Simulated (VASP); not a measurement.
# CSO (R3m) in VASP: notebook

The runs below take CSO through single point, relaxation of cell and atoms, with PBEsol+D3(BJ).

Program: VASP 6.6.1. These are calculated values, not measurements. Logs are shortened: lines on timing, memory, paths and dates and some standing lists are left out, and cuts for length are marked.

## 1. The cell of the first run

Symmetry: R3m, No. 160, trigonal system. The conventional cell has a = 5.310 Å, b = 5.310 Å, c = 5.470 Å, α = 90.00°, β = 90.00°, γ = 120.00°. C (site symmetry 3m) has 1 O at 1.17 Å and 1 S at 1.55 Å within 1.6 Å. Within 2.1 Å of S (site symmetry 3m) lie 1 C at 1.55 Å. Within 1.6 Å of O (site symmetry 3m) lie 1 C at 1.17 Å.

## 2. Single point, PBEsol+D3(BJ)

INCAR

```
SYSTEM = CSO
ALGO = Normal ; EDIFF = 1E-6
ENCUT = 600 ; GGA = PS
GGA_COMPAT = .FALSE. ; ISIF = 2
ISMEAR = 0 ; IVDW = 12
LASPH = .TRUE. ; LCHARG = .FALSE.
LREAL = .FALSE. ; LWAVE = .FALSE.
NBANDS = 15 ; NELM = 120
PREC = Accurate ; SIGMA = 0.1
```

KPOINTS

```
k-points
0
G
  6 6 6
  0 0 0
```

POSCAR

```
CSO
1.0
    2.6548695771      1.5327896650      1.8231740891
   -2.6548695771      1.5327896650      1.8231740891
    0.0000000000     -3.0655793300      1.8231740891
C S O
1 1 1
Direct
    0.8003129449      0.8003129449      0.8003129449
    0.5162498370      0.5162498370      0.5162498370
    1.0136372181      1.0136372181      1.0136372181
```

Potentials or basis: VASP PAW PBE potentials, release 64 (C, S, O).

Started as:

```console
cat potpaw_PBE.64/C/POTCAR potpaw_PBE.64/S/POTCAR potpaw_PBE.64/O/POTCAR > POTCAR
mpirun -np 1 vasp_std > vasp.out
```

OUTCAR:

```text
SYSTEM = CSO
   EDIFF = 1E-6
   ENCUT = 600
   GGA = PS
   ISIF = 2
   ISMEAR = 0
   IVDW = 12
   LASPH = .TRUE.
   LREAL = .FALSE.
   NELM = 120
   PREC = Accurate
 IVDW          = 12

 ion  position               nearest neighbor table
   1  0.800  0.800  0.800-   3 1.17   2 1.55
   2  0.516  0.516  0.516-   1 1.55
   3  0.014  0.014  0.014-   1 1.17

  LATTYP: Found a trigonal (rhomboedric) cell.
 ALAT       =     3.5667548819
 COS(alpha) =    -0.1080767657

  Lattice vectors:

 A1 = (   2.6548695771,   1.5327896650,   1.8231740891)
 A2 = (  -2.6548695771,   1.5327896650,   1.8231740891)
 A3 = (   0.0000000000,  -3.0655793300,   1.8231740891)

Analysis of symmetry for initial positions (statically):
=====================================================================
 Subroutine PRICEL returns:
 Original cell was already a primitive cell.

 Routine SETGRP: Setting up the symmetry group for a
 trigonal (rhombohedral) supercell.

 Subroutine GETGRP returns: Found  6 space group operations
 (whereof  6 operations were pure point group operations)
 out of a pool of 12 trial point group operations.

The static configuration has the point symmetry C_3v.

Analysis of symmetry for dynamics (positions and initial velocities):
=====================================================================
 Subroutine PRICEL returns:
 Original cell was already a primitive cell.

 Routine SETGRP: Setting up the symmetry group for a
 trigonal (rhombohedral) supercell.

 Subroutine GETGRP returns: Found  6 space group operations
 (whereof  6 operations were pure point group operations)
 out of a pool of 12 trial point group operations.

The dynamic configuration has the point symmetry C_3v.

 Subroutine INISYM returns: Found  6 space group operations
 (whereof  6 operations are pure point group operations),
 and found     1 'primitive' translations

----------------------------------------------------------------------------------------

                                     Primitive cell

  volume of cell :      44.5149

  direct lattice vectors                    reciprocal lattice vectors
     2.654869577  1.532789665  1.823174089     0.188333169  0.108734206  0.182831324
    -2.654869577  1.532789665  1.823174089    -0.188333169  0.108734206  0.182831324
     0.000000000 -3.065579330  1.823174089     0.000000000 -0.217468411  0.182831324

  length of vectors
     3.566754882  3.566754882  3.566754882     0.284112307  0.284112307  0.284112307

  position of ions in fractional coordinates (direct lattice)
     0.800312945  0.800312945  0.800312945
     0.516249837  0.516249837  0.516249837
     0.013637218  0.013637218  0.013637218

  ion indices of the primitive-cell ions
   primitive index   ion index
                 1           1
                 2           2
                 3           3

----------------------------------------------------------------------------------------

 KPOINTS: k-points

Automatic generation of k-mesh.
 Grid dimensions read from file:
 generate k-points for:    6    6    6

 Generating k-lattice:

  Cartesian coordinates                     Fractional coordinates (reciprocal lattice)
     0.031388861  0.018122368  0.030471887     0.166666667  0.000000000 -0.000000000
    -0.031388861  0.018122368  0.030471887     0.000000000  0.166666667 -0.000000000
     0.000000000 -0.036244735  0.030471887    -0.000000000 -0.000000000  0.166666667

  Length of vectors
     0.047352051  0.047352051  0.047352051

  Shift w.r.t. Gamma in fractional coordinates (k-lattice)
     0.000000000  0.000000000  0.000000000

 Subroutine IBZKPT returns following result:
 ===========================================

 Found     32 irreducible k-points:

 Following reciprocal coordinates:
            Coordinates               Weight
  0.000000  0.000000  0.000000      1.000000
  0.166667 -0.000000  0.000000      6.000000
  0.333333 -0.000000  0.000000      6.000000
  0.500000 -0.000000 -0.000000      3.000000
  0.166667  0.166667  0.000000      6.000000
  0.333333  0.166667 -0.000000     12.000000
[... 16 lines left out ...]
  0.500000  0.500000  0.166667      6.000000
 -0.333333  0.500000  0.166667     12.000000
 [... further k-points ...]
   k-points           NKPTS =     32   k-points in BZ     NKDIM =     32   number of bands    NBANDS=     15
   number of dos      NEDOS =    301   number of ions     NIONS =      3
   total plane-waves  NPLWV =  21952
   dimension x,y,z NGX =    28 NGY =   28 NGZ =   28
   dimension x,y,z NGXF=    56 NGYF=   56 NGZF=   56
   ions per type =               1   1   1
   NGX,Y,Z   is equivalent  to a cutoff of  13.05, 13.05, 13.05 a.u.
   NGXF,Y,Z  is equivalent  to a cutoff of  26.10, 26.10, 26.10 a.u.
 SYSTEM =  CSO
   PREC   = accura    normal or accurate (medium, high low for compatibility)
   ISTART =      0    job   : 0-new  1-cont  2-samecut
   ICHARG =      2    charge: 1-file 2-atom 10-const
   ISPIN  =      1    spin polarized calculation?
   LNONCOLLINEAR =      F non collinear calculations
   LSORBIT =      F    spin-orbit coupling
   LASPH  =      T    aspherical Exc in radial PAW
   ENCUT  =  600.0 eV  44.10 Ry    6.64 a.u.   7.12  7.12  7.12*2*pi/ulx,y,z
   NELM   =    120;   NELMIN=  2; NELMDL= -5     # of ELM steps
   EDIFF  = 0.1E-05   stopping-criterion for ELM
   LREAL  =      F    real-space projection
   EDIFFG = 0.1E-04   stopping-criterion for IOM
   NSW    =      0    number of steps for IOM
   IBRION =     -1    ionic relax: 0-MD 1-quasi-New 2-CG
   NFREE  =      0    steps in history (QN), initial steepest desc. (CG)
   ISIF   =      2    stress and relaxation
   ISYM   =      2    0-nonsym 1-usesym 2-fastsym
   POTIM  = 0.5000    time-step for ionic-motion
   TEBEG  =    0.0;   TEEND  =   0.0 temperature during run
   PSTRESS=    0.0 pullay stress
   NELECT =      16.0000    total number of electrons
   NUPDOWN=      -1.0000    fix difference up-down
   EMIN   =  10.00;   EMAX   =-10.00  energy-range for DOS
   EFERMI =   0.00;   METHOD = LEGACY
   ISMEAR =     0;   SIGMA  =   0.10  broadening in eV -4-tet -1-fermi 0-gaus
   EFERMI_NEDOS =   21; number of points for ismear=-14 and -15
   IALGO  =     38    algorithm
   IMIX   =      4    mixing-type and parameters
     AMIX     =   0.40;   BMIX     =  1.00
     AMIX_MAG =   1.60;   BMIX_MAG =  1.00
  volume/ion in A,a.u.               =      14.84       100.13
  Fermi-wavevector in a.u.,A,eV,Ry     =   1.163982  2.199608 18.433924  1.354855
  Thomas-Fermi vector in A             =   2.300526
   LORBIT       =      0    0 simple, 1 ext, 2 COOP (PROOUT), +10 PAW based schemes
   GGA     = PS    functional components
   LHFCALC =     F    Hartree Fock is set to
   AEXX    =    0.0000 exact exchange contribution
   IVDW    =    12    specifies the selected vdW correction
   LEPSILON=     F    determine dielectric tensor
   LRPA    =     F    only Hartree local field effects (RPA)
 non-spin polarized calculation
 Gauss-broadening in eV      SIGMA  =   0.10
  energy-cutoff  :      600.00
  volume of cell :       44.51
 maximum number of plane-waves:      1513
   NGX = 15   NGY = 15   NGZ = 15

 number of electron      16.0000001 magnetization

 Free energy of the ion-electron system (eV)
  ---------------------------------------------------
  ext. energy  EPLUGINS =         0.00000000
  ---------------------------------------------------
  free energy    TOTEN  =       -20.32080522 eV

  energy without entropy =      -20.32080522  energy(sigma->0) =      -20.32080522

 E-fermi :   1.6401     XC(G=0):  -9.4514

 val. band max:        1.1982788806   @ k =   0.5000  -0.0000  -0.0000
 cond. band min:       4.9617232633   @ k =   0.0000   0.0000   0.0000
 fundamental gap:      3.7634443827
 Fermi energy:         1.6401283110

 k-point     1 :       0.0000    0.0000    0.0000
  band No.  band energies     occupation
      1     -20.7990      2.00000
      2     -12.8896      2.00000
      3      -6.2581      2.00000
      4      -3.2640      2.00000
      5      -3.2640      2.00000
      6      -2.7107      2.00000
      7       0.6610      2.00000
      8       0.6610      2.00000
      9       4.9617      0.00000
     10       4.9617      0.00000
     11       7.4527      0.00000
     12      10.5813      0.00000
     13      13.9612      0.00000
     14      13.9612      0.00000
     15      15.8871      0.00000

 k-point     2 :       0.1667   -0.0000    0.0000
  band No.  band energies     occupation
      1     -20.7800      2.00000
      2     -12.8754      2.00000
      3      -6.1360      2.00000
      4      -3.5851      2.00000
      5      -3.2667      2.00000
      6      -2.8779      2.00000
      7       0.3887      2.00000
      8       0.7870      2.00000
      9       4.9951      0.00000
     10       5.4021      0.00000
     11       8.1784      0.00000
     12      10.5141      0.00000
     13      13.1683      0.00000
     14      14.0503      0.00000
     15      15.3448      0.00000

 k-point     3 :       0.3333   -0.0000    0.0000
  band No.  band energies     occupation
      1     -20.7417      2.00000
      2     -12.8481      2.00000
      3      -5.7939      2.00000
      4      -4.2686      2.00000
      5      -3.2711      2.00000
      6      -3.1987      2.00000
      7      -0.0716      2.00000
      8       1.0548      2.00000
      9       5.0550      0.00000
     10       6.2967      0.00000
     11       9.4672      0.00000
     12      10.6049      0.00000
     13      11.9902      0.00000
     14      13.9824      0.00000
     15      14.5449      0.00000
[... 343 lines left out ...]
 k-point    23 :       0.5000    0.5000    0.1667
  band No.  band energies     occupation
      1     -20.6582      2.00000
      2     -12.4825      2.00000
      3      -6.2361      2.00000
      4      -4.9225      2.00000
      5      -3.7733      2.00000
      6      -3.3554      2.00000
      7       0.3362      2.00000
      8       0.4418      2.00000
      9       5.6714      0.00000
     10       6.5726      0.00000
     11       8.1064      0.00000
     12      10.4033      0.00000
     13      13.5302      0.00000
     14      14.8747      0.00000
     15      15.2841      0.00000

 k-point    24 :      -0.3333    0.5000    0.1667
  band No.  band energies     occupation
      1     -20.6715      2.00000
      2     -12.5807      2.00000
      3      -5.8126      2.00000
      4      -4.6841      2.00000
      5      -4.0359      2.00000
      6      -3.5339      2.00000
      7       0.0380      2.00000
      8       0.5980      2.00000
      9       5.9097      0.00000
     10       6.9069      0.00000
     11       8.5970      0.00000
     12      10.4123      0.00000
     13      12.8401      0.00000
     14      13.6008      0.00000
     15      14.9262      0.00000

 [... further k-points ...]

------------------------ aborting loop because EDIFF is reached ----------------------------------------

 Edisp (eV)   -0.35915

 E8    (eV) :    -0.1879

  FORCE on cell =-STRESS in cart. coord.  units (eV):
  Direction    XX          YY          ZZ          XY          YZ          ZX
  --------------------------------------------------------------------------------------
  -------------------------------------------------------------------------------------
  Total       1.32796     1.32796     1.73972    -0.00000     0.00000     0.00000
  in kB      47.79584    47.79584    62.61610    -0.00000     0.00000     0.00000
  external pressure =       52.74 kB  Pullay stress =        0.00 kB

 VOLUME and BASIS-vectors are now :
 -----------------------------------------------------------------------------
  energy-cutoff  :      600.00
  volume of cell :       44.51
      direct lattice vectors                 reciprocal lattice vectors
     2.654869577  1.532789665  1.823174089     0.188333169  0.108734206  0.182831324
    -2.654869577  1.532789665  1.823174089    -0.188333169  0.108734206  0.182831324
     0.000000000 -3.065579330  1.823174089     0.000000000 -0.217468411  0.182831324

 POSITION                                       TOTAL-FORCE (eV/Angst)
 -----------------------------------------------------------------------------------
      0.00000      0.00000      4.37733         0.000000      0.000000     -1.012036
      0.00000      0.00000      2.82364         0.000000     -0.000000      0.267725
      0.00000      0.00000      0.07459         0.000000     -0.000000      0.744311
 -----------------------------------------------------------------------------------
    total drift:                                0.000000     -0.000000     -0.000097

  FREE ENERGIE OF THE ION-ELECTRON SYSTEM (eV)
  ---------------------------------------------------
  free  energy   TOTEN  =       -20.6799560015 eV

  energy  without entropy=      -20.6799560015  energy(sigma->0) =      -20.67995600
```

It took 36 s on 1 thread of Intel Xeon 8259CL, shared host; peak memory 0.18 GiB.

Results:

- Free energy: -20.6800 eV
- Pressure: 5.3 GPa
- Largest force: 1.012 eV/Å
- Band gap on the k mesh: 3.76 eV (least direct gap 3.88 eV)
- Dispersion energy per atom: -0.120 eV

Forces on the atoms (eV/Å):
```
C    0.000  0.000 -1.012
S    0.000  0.000  0.268
O    0.000  0.000  0.744
```

Stress tensor (GPa, compression positive):
```
4.78 0.00 0.00
0.00 4.78 0.00
0.00 0.00 6.26
```

Caveat: the cell stands under pressure; the PAW data sets were made with another functional, which shifts forces and pressure a little. A k mesh can miss the band edges.

## 3. Single point, PBEsol+D3(BJ)

INCAR

```
  ALGO = Normal
  EDIFF = 1E-6
  ENCUT = 600
  GGA = PS
  GGA_COMPAT = F
  ISIF = 2
  ISMEAR = 0
  IVDW = 12
  LASPH = T
  LCHARG = F
  LREAL = F
  LWAVE = F
  NBANDS = 15
  NELM = 120
  PREC = Accurate
  SIGMA = 0.02
```

KPOINTS

```
k-points
0
Gamma
  6 6 6
```

POSCAR

```
CSO
1.0
    2.6544082187      1.5325232996      1.8230484663
   -2.6544082187      1.5325232996      1.8230484663
    0.0000000000     -3.0650465992      1.8230484663
C S O
1 1 1
Direct
    0.8003112422      0.8003112422      0.8003112422
    0.5162283051      0.5162283051      0.5162283051
    1.0136604527      1.0136604527      1.0136604527
```

Potentials or basis: VASP PAW PBE potentials, release 64 (C, S, O).

Started as:

```console
cat potpaw_PBE.64/C/POTCAR potpaw_PBE.64/S/POTCAR potpaw_PBE.64/O/POTCAR > POTCAR
mpirun -np 1 vasp_std > vasp.out
```

Wall time 26 s (1 thread of Intel Xeon 8259CL, shared host); peak memory 0.18 GiB.

The run converged. Its results:

```
Free energy                : -20.6794 eV
Pressure                   : 5.3 GPa
Largest force              : 1.008 eV/Å
Band gap on the k mesh     : 3.76 eV (least direct gap 3.88 eV)
Dispersion energy per atom : -0.120 eV
```

Forces in eV/Å, atoms in the order of the input:
```
C    0.000  0.000 -1.008
S    0.000  0.000  0.269
O    0.000  0.000  0.739
```

Stress tensor (GPa, compression positive):
```
4.79 0.00 0.00
0.00 4.79 0.00
0.00 0.00 6.25
```

Levels at points of the mesh, in eV from the valence-band top:
| k point | band 5 | band 6 | band 7 | band 8 | band 9 | band 10 | band 11 | band 12 |
| --- | --- | --- | --- | --- | --- | --- | --- | --- |
| (0.00, 0.00, 0.00) | -4.46 | -3.91 | -0.54 | -0.54 | 3.76 | 3.76 | 6.26 | 9.38 |
| (0.50, 0.00, 0.00) | -4.55 | -4.47 | -1.47 | 0.00 | 3.88 | 5.53 | 8.74 | 9.81 |
| (0.50, 0.50, 0.00) | -4.70 | -4.38 | -0.46 | -0.43 | 3.92 | 5.17 | 6.68 | 9.04 |
| (0.50, 0.50, 0.50) | -5.61 | -5.39 | -1.77 | -1.77 | 5.98 | 5.98 | 6.86 | 10.79 |

Caveat: the cell stands under pressure; the PAW data sets were made with another functional, which shifts forces and pressure a little. A k mesh can miss the band edges.

## 4. Relaxation of cell and atoms, PBEsol+D3(BJ), target pressure 5 GPa, at which the enthalpy is minimised

INCAR

```
SYSTEM = CSO
  ALGO = Normal
  EDIFF = 1E-7
  EDIFFG = -0.002
  ENCUT = 600
  GGA = PS
  GGA_COMPAT = .FALSE.
  IBRION = 2
  ISIF = 3
  ISMEAR = 0
  IVDW = 12
  LASPH = .TRUE.
  LCHARG = .FALSE.
  LREAL = .FALSE.
  LWAVE = .FALSE.
  NELM = 120
  NELMIN = 4
  NSW = 100
  PREC = Accurate
  PSTRESS = 50.0
  SIGMA = 0.02
```

KPOINTS

```
k-points
0
G
  6 6 6
  0 0 0
```

POSCAR

```
CSO
1.0
    2.6548695771      1.5327896650      1.8231740891
   -2.6548695771      1.5327896650      1.8231740891
    0.0000000000     -3.0655793300      1.8231740891
C S O
1 1 1
Direct
    0.8003129449      0.8003129449      0.8003129449
    0.5162498370      0.5162498370      0.5162498370
    1.0136372181      1.0136372181      1.0136372181
```

Started as:

```console
cat potpaw_PBE.64/C/POTCAR potpaw_PBE.64/S/POTCAR potpaw_PBE.64/O/POTCAR > POTCAR
mpirun -np 1 vasp_std > vasp.out
```

It took 4.6 min on 1 thread of Intel Xeon 8259CL, shared host; peak memory 0.17 GiB.

It converged, with:

- Free energy: -20.6718 eV
- Relaxed volume: 14.70 Å³/atom
- Relaxed cell: a = 3.556 Å, b = 3.556 Å, c = 3.556 Å, α = 96.18°, β = 96.18°, γ = 96.18°
- Space group after relaxing (to 0.1 Å): R3m (No. 160)
- Energy change on relaxing (the run minimises the enthalpy): +2.7 meV/atom
- Ionic steps: 23
- Pressure after relaxing: 5.0 GPa
- Band gap on the k mesh: 3.75 eV (least direct gap 3.87 eV)
- Dispersion energy per atom: -0.121 eV

The path:
| step | energy change (eV) | largest force (eV/Å) | pressure (GPa) | volume (Å³) |
| --- | --- | --- | --- | --- |
| 1 | 0.0000 | 1.0127 | 5.27 | 44.51 |
| 2 | 0.2883 | 7.4697 | -0.47 | 44.67 |
| 3 | -0.0043 | 0.0890 | 4.41 | 44.53 |
| 4 | -0.0043 | 0.0838 | 4.45 | 44.53 |
| 5 | 0.0065 | 0.5355 | 6.21 | 44.26 |
| 6 | -0.0028 | 0.0401 | 4.81 | 44.47 |
| 7 | 0.0003 | 0.0454 | 4.87 | 44.37 |
| 8 | 0.0090 | 0.1274 | 5.11 | 44.09 |
| 9 | 0.0068 | 0.1015 | 5.05 | 44.16 |
| 10 | 0.0078 | 0.0404 | 5.00 | 44.12 |
| 11 | 0.0083 | 0.0096 | 4.98 | 44.11 |
| 12 | 0.0084 | 0.0043 | 4.99 | 44.11 |
| 13 | 0.0084 | 0.0025 | 5.01 | 44.10 |
| 14 | 0.0084 | 0.0025 | 5.01 | 44.10 |
| 15 | 0.0084 | 0.0026 | 5.00 | 44.11 |
| 16 | 0.0083 | 0.0061 | 5.00 | 44.11 |
| 17 | 0.0082 | 0.0132 | 4.99 | 44.11 |
| 18 | 0.0083 | 0.0101 | 4.99 | 44.11 |
| 19 | 0.0083 | 0.0098 | 4.99 | 44.11 |
| 20 | 0.0083 | 0.0092 | 4.99 | 44.11 |
| 21 | 0.0083 | 0.0079 | 4.99 | 44.11 |
| 22 | 0.0082 | 0.0054 | 5.00 | 44.11 |
| 23 | 0.0082 | 0.0005 | 5.00 | 44.11 |

Final structure:
```
CELL_PARAMETERS angstrom
2.64628 1.52783 1.81842
-2.64628 1.52783 1.81842
0.00000 -3.05567 1.81842
ATOMIC_POSITIONS crystal
C 0.79942 0.79942 0.79942
S 0.51596 0.51596 0.51596
O 0.01483 0.01483 0.01483
```

Levels at points of the mesh, in eV from the valence-band top:
```tsv
k point	band 5	band 6	band 7	band 8	band 9	band 10	band 11	band 12
(0.00, 0.00, 0.00)	-4.33	-3.85	-0.55	-0.55	3.75	3.75	6.32	9.46
(0.50, 0.00, 0.00)	-4.46	-4.34	-1.48	0.00	3.87	5.55	8.87	9.88
(0.50, 0.50, 0.00)	-4.58	-4.31	-0.46	-0.38	3.92	5.17	6.74	9.08
(0.50, 0.50, 0.50)	-5.53	-5.38	-1.78	-1.78	6.00	6.00	6.96	10.89
```

Caveat: the cell is relaxed towards a set pressure, so the run minimises the enthalpy, not the energy; the PAW data sets were made with another functional, which shifts forces and pressure a little. A k mesh can miss the band edges.

## 5. Summary

```csv
task,cell,smearing,gap on the mesh (eV),pressure (GPa),largest force (eV/Å)
single point,"a = 3.567 Å, angles 96.2°, 3 atoms",gaussian 0.1 eV,3.76,5.3,1.01
single point,"a = 3.566 Å, angles 96.2°, 3 atoms",gaussian 0.02 eV,3.76,5.3,1.01
relaxation of cell and atoms,"relaxed to 5 GPa from a = 3.567 Å, angles 96.2°, 3 atoms",gaussian 0.02 eV,3.75,5.0,-
```

Alike in all rows: level PBEsol+D3(BJ); potentials or basis VASP PAW PBE potentials, release 64 (C, S, O); no spin polarisation; k mesh 6 × 6 × 6; cutoff (eV) 600.

Caveats: the PAW data sets were made with another functional, which shifts forces and pressure a little; the cell stands under pressure (at least some runs); the cell is relaxed towards a set pressure, so the run minimises the enthalpy, not the energy (at least some runs).

Total energies depend on the potentials used, so only differences within one code and one set of settings carry meaning.
